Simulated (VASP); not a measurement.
# CaPb (P4/mmm) in VASP: single point with r2SCAN

Aim: the single point of CaPb with r2SCAN.

Everything below comes from runs of VASP 6.6.1. Logs are shortened: lines on timing, memory, paths and dates and some standing lists are left out, and cuts for length are marked.

**1. The cell of the first run**

Symmetry: P4/mmm, No. 123, tetragonal system. The conventional cell has a = 3.567 Å, b = 3.567 Å, c = 4.628 Å, α = 90.00°, β = 90.00°, γ = 90.00°. Ca (site symmetry 4/mmm) has 8 Pb at 3.42 Å and 6 Ca at 3.57 to 4.63 Å within 4.7 Å. Within 4.7 Å of Pb (site symmetry 4/mmm) lie 8 Ca at 3.42 Å and 6 Pb at 3.57 to 4.63 Å.

**2. Single point, r2SCAN**

File POSCAR:

```
CaPb
1.0
    3.5666400000      0.0000000000      0.0000000000
    0.0000000000      3.5666400000      0.0000000000
    0.0000000000      0.0000000000      9.2550200000
Ca Pb
2 2
Direct
    0.0000000000      0.0000000000      0.0000000000
    0.0000000000      0.0000000000      0.5000000000
    0.5000000000      0.5000000000      0.2500000000
    0.5000000000      0.5000000000      0.7500000000
```

File INCAR.step1:

```
SYSTEM = CaPb
PREC = Accurate
ENCUT = 550
ISMEAR = 1
SIGMA = 0.1
LREAL = .FALSE.
LASPH = .TRUE.
NELM = 120
NBANDS = 32
GGA = PE
ALGO = Normal
EDIFF = 1E-5
LWAVE = .TRUE.
LCHARG = .FALSE.
GGA_COMPAT = .FALSE.
```

File INCAR.step2:

```
SYSTEM = CaPb
PREC = Accurate
ENCUT = 550
EDIFF = 1E-6
ISMEAR = 1
SIGMA = 0.1
LREAL = .FALSE.
LASPH = .TRUE.
NELM = 120
ALGO = Normal
ISIF = 2
LWAVE = .FALSE.
LCHARG = .FALSE.
METAGGA = R2SCAN
LMIXTAU = .TRUE.
NBANDS = 32
ISTART = 1
GGA_COMPAT = .FALSE.
```

File KPOINTS:

```
Automatic mesh
0
G
  4 4 2
  0 0 0
```

Potentials or basis: VASP PAW PBE potentials, release 64 (Ca_sv, Pb_d).

Launch:

```
> cat potpaw_PBE.64/Ca_sv/POTCAR potpaw_PBE.64/Pb_d/POTCAR > POTCAR
> cp INCAR.step1 INCAR
> mpirun -np 1 vasp_std > vasp.out
> cp INCAR.step2 INCAR
> mpirun -np 1 vasp_std > vasp.out
```

OUTCAR:

```text
SYSTEM = CaPb
   PREC = Accurate
   ENCUT = 550
   EDIFF = 1E-6
   ISMEAR = 1
   LREAL = .FALSE.
   LASPH = .TRUE.
   NELM = 120
   ISIF = 2
   METAGGA = R2SCAN
   ISTART = 1

 ion  position               nearest neighbor table
   1  0.000  0.000  0.000-   3 3.42   4 3.42   3 3.42   4 3.42   3 3.42   4 3.42   3 3.42   4 3.42

   2  0.000  0.000  0.500-   3 3.42   4 3.42   3 3.42   4 3.42   3 3.42   4 3.42   3 3.42   4 3.42

   3  0.500  0.500  0.250-   1 3.42   2 3.42   1 3.42   2 3.42   1 3.42   2 3.42   1 3.42   2 3.42

   4  0.500  0.500  0.750-   1 3.42   2 3.42   1 3.42   2 3.42   1 3.42   2 3.42   1 3.42   2 3.42

  LATTYP: Found a simple tetragonal cell.
 ALAT       =     3.5666400000
 C/A-ratio  =     2.5948848216

  Lattice vectors:

 A1 = (   3.5666400000,   0.0000000000,   0.0000000000)
 A2 = (   0.0000000000,   3.5666400000,   0.0000000000)
 A3 = (   0.0000000000,   0.0000000000,   9.2550200000)

Analysis of symmetry for initial positions (statically):
=====================================================================
 Subroutine PRICEL returns following result:

  LATTYP: Found a simple tetragonal cell.
 ALAT       =     3.5666400000
 C/A-ratio  =     1.2974424108

  Lattice vectors:

 A1 = (   3.5666400000,   0.0000000000,   0.0000000000)
 A2 = (   0.0000000000,   3.5666400000,   0.0000000000)
 A3 = (   0.0000000000,   0.0000000000,   4.6275100000)

   2 primitive cells build up your supercell.

 Routine SETGRP: Setting up the symmetry group for a
 simple tetragonal supercell.

 Subroutine GETGRP returns: Found 16 space group operations
 (whereof 16 operations were pure point group operations)
 out of a pool of 16 trial point group operations.

The static configuration has the point symmetry D_4h.

Analysis of symmetry for dynamics (positions and initial velocities):
=====================================================================
 Subroutine PRICEL returns following result:

  LATTYP: Found a simple tetragonal cell.
 ALAT       =     3.5666400000
 C/A-ratio  =     1.2974424108

  Lattice vectors:

 A1 = (   3.5666400000,   0.0000000000,   0.0000000000)
 A2 = (   0.0000000000,   3.5666400000,   0.0000000000)
 A3 = (   0.0000000000,   0.0000000000,   4.6275100000)

   2 primitive cells build up your supercell.

 Routine SETGRP: Setting up the symmetry group for a
 simple tetragonal supercell.

 Subroutine GETGRP returns: Found 16 space group operations
 (whereof 16 operations were pure point group operations)
 out of a pool of 16 trial point group operations.

The dynamic configuration has the point symmetry D_4h.

 Subroutine INISYM returns: Found 16 space group operations
 (whereof 16 operations are pure point group operations),
 and found     2 'primitive' translations

----------------------------------------------------------------------------------------

                                     Primitive cell

  volume of cell :      58.8662

  direct lattice vectors                    reciprocal lattice vectors
     3.566640000  0.000000000  0.000000000     0.280375928  0.000000000  0.000000000
     0.000000000  3.566640000  0.000000000     0.000000000  0.280375928  0.000000000
     0.000000000  0.000000000  4.627510000     0.000000000  0.000000000  0.216098939

  length of vectors
     3.566640000  3.566640000  4.627510000     0.280375928  0.280375928  0.216098939

  position of ions in fractional coordinates (direct lattice)
     0.000000000  0.000000000  0.000000000
     0.500000000  0.500000000  0.500000000

  ion indices of the primitive-cell ions
   primitive index   ion index
                 1           1
                 2           3

----------------------------------------------------------------------------------------

 KPOINTS: Automatic mesh

Automatic generation of k-mesh.
 Grid dimensions read from file:
 generate k-points for:    4    4    2

 Generating k-lattice:

  Cartesian coordinates                     Fractional coordinates (reciprocal lattice)
     0.070093982  0.000000000  0.000000000     0.250000000  0.000000000  0.000000000
     0.000000000  0.070093982  0.000000000     0.000000000  0.250000000  0.000000000
     0.000000000  0.000000000  0.054024735     0.000000000  0.000000000  0.500000000

  Length of vectors
     0.070093982  0.070093982  0.054024735

  Shift w.r.t. Gamma in fractional coordinates (k-lattice)
     0.000000000  0.000000000  0.000000000

 Subroutine IBZKPT returns following result:
 ===========================================

 Found     12 irreducible k-points:

 Following reciprocal coordinates:
            Coordinates               Weight
  0.000000  0.000000  0.000000      1.000000
  0.250000  0.000000  0.000000      4.000000
  0.500000  0.000000  0.000000      2.000000
  0.250000  0.250000  0.000000      4.000000
  0.500000  0.250000  0.000000      4.000000
  0.500000  0.500000  0.000000      1.000000
  0.000000  0.000000  0.500000      1.000000
  0.250000  0.000000  0.500000      4.000000
  0.500000  0.000000  0.500000      2.000000
  0.250000  0.250000  0.500000      4.000000
  0.500000  0.250000  0.500000      4.000000
  0.500000  0.500000  0.500000      1.000000
   k-points           NKPTS =     12   k-points in BZ     NKDIM =     12   number of bands    NBANDS=     32
   number of dos      NEDOS =    301   number of ions     NIONS =      4
   total plane-waves  NPLWV =  56448
   dimension x,y,z NGX =    28 NGY =   28 NGZ =   72
   dimension x,y,z NGXF=    56 NGYF=   56 NGZF=  144
   ions per type =               2   2
   NGX,Y,Z   is equivalent  to a cutoff of  13.05, 13.05, 12.93 a.u.
   NGXF,Y,Z  is equivalent  to a cutoff of  26.10, 26.10, 25.87 a.u.
 SYSTEM =  CaPb
   PREC   = accura    normal or accurate (medium, high low for compatibility)
   ISTART =      1    job   : 0-new  1-cont  2-samecut
   ICHARG =      0    charge: 1-file 2-atom 10-const
   ISPIN  =      1    spin polarized calculation?
   LNONCOLLINEAR =      F non collinear calculations
   LSORBIT =      F    spin-orbit coupling
   LASPH  =      T    aspherical Exc in radial PAW
   ENCUT  =  550.0 eV  40.42 Ry    6.36 a.u.   6.82  6.82 17.70*2*pi/ulx,y,z
   NELM   =    120;   NELMIN=  2; NELMDL=  0     # of ELM steps
   EDIFF  = 0.1E-05   stopping-criterion for ELM
   LREAL  =      F    real-space projection
   EDIFFG = 0.1E-04   stopping-criterion for IOM
   NSW    =      0    number of steps for IOM
   IBRION =     -1    ionic relax: 0-MD 1-quasi-New 2-CG
   NFREE  =      0    steps in history (QN), initial steepest desc. (CG)
   ISIF   =      2    stress and relaxation
   ISYM   =      2    0-nonsym 1-usesym 2-fastsym
   POTIM  = 0.5000    time-step for ionic-motion
   TEBEG  =    0.0;   TEEND  =   0.0 temperature during run
   PSTRESS=    0.0 pullay stress
   NELECT =      48.0000    total number of electrons
   NUPDOWN=      -1.0000    fix difference up-down
   EMIN   =  10.00;   EMAX   =-10.00  energy-range for DOS
   EFERMI =   0.00;   METHOD = LEGACY
   ISMEAR =     1;   SIGMA  =   0.10  broadening in eV -4-tet -1-fermi 0-gaus
   EFERMI_NEDOS =   21; number of points for ismear=-14 and -15
   IALGO  =     38    algorithm
   IMIX   =      4    mixing-type and parameters
     AMIX     =   0.40;   BMIX     =  1.00
     AMIX_MAG =   1.60;   BMIX_MAG =  1.00
  volume/ion in A,a.u.               =      29.43       198.62
  Fermi-wavevector in a.u.,A,eV,Ry     =   1.213920  2.293975 20.049557  1.473601
  Thomas-Fermi vector in A             =   2.349356
   LORBIT       =      0    0 simple, 1 ext, 2 COOP (PROOUT), +10 PAW based schemes
   METAGGA = R2SCAN    functional components
   LHFCALC =     F    Hartree Fock is set to
   AEXX    =    0.0000 exact exchange contribution
   IVDW    =     0    specifies the selected vdW correction
   LEPSILON=     F    determine dielectric tensor
   LRPA    =     F    only Hartree local field effects (RPA)
 non-spin polarized calculation
 Methfessel and Paxton  Order N= 1 SIGMA  =   0.10
  energy-cutoff  :      550.00
  volume of cell :      117.73
 maximum number of plane-waves:      3483
 NGX is ok and might be reduce to    28
   NGX = 13   NGY = 13   NGZ = 35

 number of electron      48.0000008 magnetization

 Free energy of the ion-electron system (eV)
  ---------------------------------------------------
  ext. energy  EPLUGINS =         0.00000000
  ---------------------------------------------------
  free energy    TOTEN  =      -128.68463244 eV

  energy without entropy =     -128.67748851  energy(sigma->0) =     -128.68225113

 E-fermi :   5.1679     XC(G=0): -10.2518

 val. band max:        5.0258301755   @ k =   0.2500   0.2500   0.0000
 cond. band min:       5.1780445323   @ k =   0.2500   0.2500   0.5000
 fundamental gap:      0.1522143568
 Fermi energy:         5.1678937204

 k-point     1 :       0.0000    0.0000    0.0000
  band No.  band energies     occupation
      1     -37.8896      2.00000
      2     -37.8890      2.00000
      3     -18.0304      2.00000
      4     -18.0065      2.00000
      5     -17.9648      2.00000
      6     -17.9648      2.00000
[... 24 lines left out ...]
     31       9.6300      0.00000
     32       9.6303      0.00000

 k-point     2 :       0.2500    0.0000    0.0000
  band No.  band energies     occupation
      1     -37.8819      2.00000
      2     -37.8814      2.00000
      3     -18.0635      2.00000
      4     -18.0601      2.00000
      5     -18.0138      2.00000
      6     -17.9968      2.00000
[... 24 lines left out ...]
     31       9.5457      0.00000
     32       9.6966      0.00000

 k-point     3 :       0.5000    0.0000    0.0000
  band No.  band energies     occupation
      1     -37.8742      2.00000
      2     -37.8738      2.00000
      3     -18.1609      2.00000
      4     -18.1536      2.00000
      5     -17.9971      2.00000
      6     -17.9871      2.00000
[... 24 lines left out ...]
     31       9.4486      0.00000
     32       9.5604      0.00000

 k-point     4 :       0.2500    0.2500    0.0000
  band No.  band energies     occupation
      1     -37.8744      2.00000
      2     -37.8739      2.00000
      3     -18.0555      2.00000
      4     -18.0509      2.00000
      5     -18.0476      2.00000
      6     -18.0463      2.00000
[... 24 lines left out ...]
     31       8.9064      0.00000
     32       9.3112      0.00000

 k-point     5 :       0.5000    0.2500    0.0000
  band No.  band energies     occupation
      1     -37.8668      2.00000
      2     -37.8664      2.00000
      3     -18.1443      2.00000
      4     -18.1417      2.00000
      5     -18.0384      2.00000
      6     -18.0383      2.00000
[... 24 lines left out ...]
     31       8.9366      0.00000
     32       9.1931      0.00000

 k-point     6 :       0.5000    0.5000    0.0000
  band No.  band energies     occupation
      1     -37.8594      2.00000
      2     -37.8590      2.00000
      3     -18.1298      2.00000
      4     -18.1298      2.00000
      5     -18.1276      2.00000
      6     -18.1276      2.00000
[... 24 lines left out ...]
     31       9.2218      0.00000
     32       9.2226      0.00000

 k-point     7 :       0.0000    0.0000    0.5000
  band No.  band energies     occupation
      1     -37.8893      2.00000
      2     -37.8893      2.00000
      3     -18.0185      2.00000
      4     -18.0185      2.00000
      5     -17.9644      2.00000
      6     -17.9644      2.00000
[... 24 lines left out ...]
     31      10.2787      0.00000
     32      10.2787      0.00000

 k-point     8 :       0.2500    0.0000    0.5000
  band No.  band energies     occupation
      1     -37.8817      2.00000
      2     -37.8817      2.00000
      3     -18.0619      2.00000
      4     -18.0619      2.00000
      5     -18.0052      2.00000
      6     -18.0052      2.00000
[... 24 lines left out ...]
     31       9.4637      0.00000
     32       9.4642      0.00000

 k-point     9 :       0.5000    0.0000    0.5000
  band No.  band energies     occupation
      1     -37.8740      2.00000
      2     -37.8740      2.00000
      3     -18.1573      2.00000
      4     -18.1573      2.00000
      5     -17.9921      2.00000
      6     -17.9921      2.00000
[... 24 lines left out ...]
     31       9.6642      0.00000
     32       9.6704      0.00000

 k-point    10 :       0.2500    0.2500    0.5000
  band No.  band energies     occupation
      1     -37.8741      2.00000
      2     -37.8741      2.00000
      3     -18.0532      2.00000
      4     -18.0532      2.00000
      5     -18.0470      2.00000
      6     -18.0470      2.00000
[... 24 lines left out ...]
     31       9.0966      0.00000
     32       9.0966      0.00000

 k-point    11 :       0.5000    0.2500    0.5000
  band No.  band energies     occupation
      1     -37.8666      2.00000
      2     -37.8666      2.00000
      3     -18.1430      2.00000
      4     -18.1430      2.00000
      5     -18.0384      2.00000
      6     -18.0384      2.00000
[... 24 lines left out ...]
     31       8.4380      0.00000
     32       8.4380      0.00000

 k-point    12 :       0.5000    0.5000    0.5000
  band No.  band energies     occupation
      1     -37.8592      2.00000
      2     -37.8592      2.00000
      3     -18.1287      2.00000
      4     -18.1287      2.00000
      5     -18.1287      2.00000
      6     -18.1287      2.00000
[... 24 lines left out ...]
     31       8.4177      0.00000
     32       8.4177      0.00000

------------------------ aborting loop because EDIFF is reached ----------------------------------------

  FORCE on cell =-STRESS in cart. coord.  units (eV):
  Direction    XX          YY          ZZ          XY          YZ          ZX
  --------------------------------------------------------------------------------------
  -------------------------------------------------------------------------------------
  Total        1.4487345      1.4487345     -2.6693537      0.0000000      0.0000000      0.0000000
  in kB       19.7153037     19.7153037    -36.3262685      0.0000000      0.0000000      0.0000000
  external PRESSURE =       1.0347796 kB  Pullay stress =       0.0000000 kB

 VOLUME and BASIS-vectors are now :
 -----------------------------------------------------------------------------
  energy-cutoff  :      550.00
  volume of cell :      117.73
      direct lattice vectors                 reciprocal lattice vectors
     3.566640000  0.000000000  0.000000000     0.280375928  0.000000000  0.000000000
     0.000000000  3.566640000  0.000000000     0.000000000  0.280375928  0.000000000
     0.000000000  0.000000000  9.255020000     0.000000000  0.000000000  0.108049469

 POSITION                                       TOTAL-FORCE (eV/Angst)
 -----------------------------------------------------------------------------------
      0.00000      0.00000      0.00000         0.000000      0.000000     -0.000000
      0.00000      0.00000      4.62751         0.000000      0.000000     -0.000000
      1.78332      1.78332      2.31376        -0.000000     -0.000000      0.000000
      1.78332      1.78332      6.94126         0.000000      0.000000     -0.000000
 -----------------------------------------------------------------------------------
    total drift:                                0.000000      0.000000      0.000000

  FREE ENERGIE OF THE ION-ELECTRON SYSTEM (eV)
  ---------------------------------------------------
  free  energy   TOTEN  =      -128.6846324428 eV

  energy  without entropy=     -128.6774885058  energy(sigma->0) =     -128.68225113
```

It took 4 min on 1 thread of AMD EPYC 7R13 (Zen 3), shared host; peak memory 0.22 GiB.

What came out:

| Item | Value |
| --- | --- |
| Free energy | -128.6846 eV |
| Pressure | 0.1 GPa |
| Band gap on the k mesh | zero (bands 24 and 25 overlap by 3.37 eV) |

Levels at points of the mesh, in eV from the Fermi level:
| k point | band 21 | band 22 | band 23 | band 24 | band 25 | band 26 | band 27 | band 28 |
| --- | --- | --- | --- | --- | --- | --- | --- | --- |
| (0.00, 0.00, 0.00) | -4.08 | -0.51 | 0.53 | 1.80 | 1.89 | 2.53 | 2.53 | 3.46 |
| (0.50, 0.00, 0.00) | -3.70 | -2.71 | -1.75 | -0.41 | 0.84 | 2.09 | 2.95 | 3.84 |
| (0.50, 0.50, 0.00) | -1.97 | -1.97 | -1.63 | -1.63 | -1.53 | 1.91 | 2.57 | 2.69 |
| (0.00, 0.00, 0.50) | -2.84 | -2.84 | 1.84 | 1.84 | 2.58 | 2.58 | 2.93 | 2.93 |
| (0.50, 0.00, 0.50) | -3.28 | -3.28 | -1.15 | -1.15 | 1.66 | 1.66 | 3.31 | 3.31 |
| (0.50, 0.50, 0.50) | -1.81 | -1.81 | -1.81 | -1.81 | -0.26 | -0.26 | 2.53 | 2.53 |

Caveat: the k points lie up to 0.44 Å⁻¹ apart, too coarse for converged energies and pressures of a metal; the PAW data sets were made with another functional, which shifts forces and pressure a little; spin-orbit coupling is left out, which moves the levels of the heavy elements.
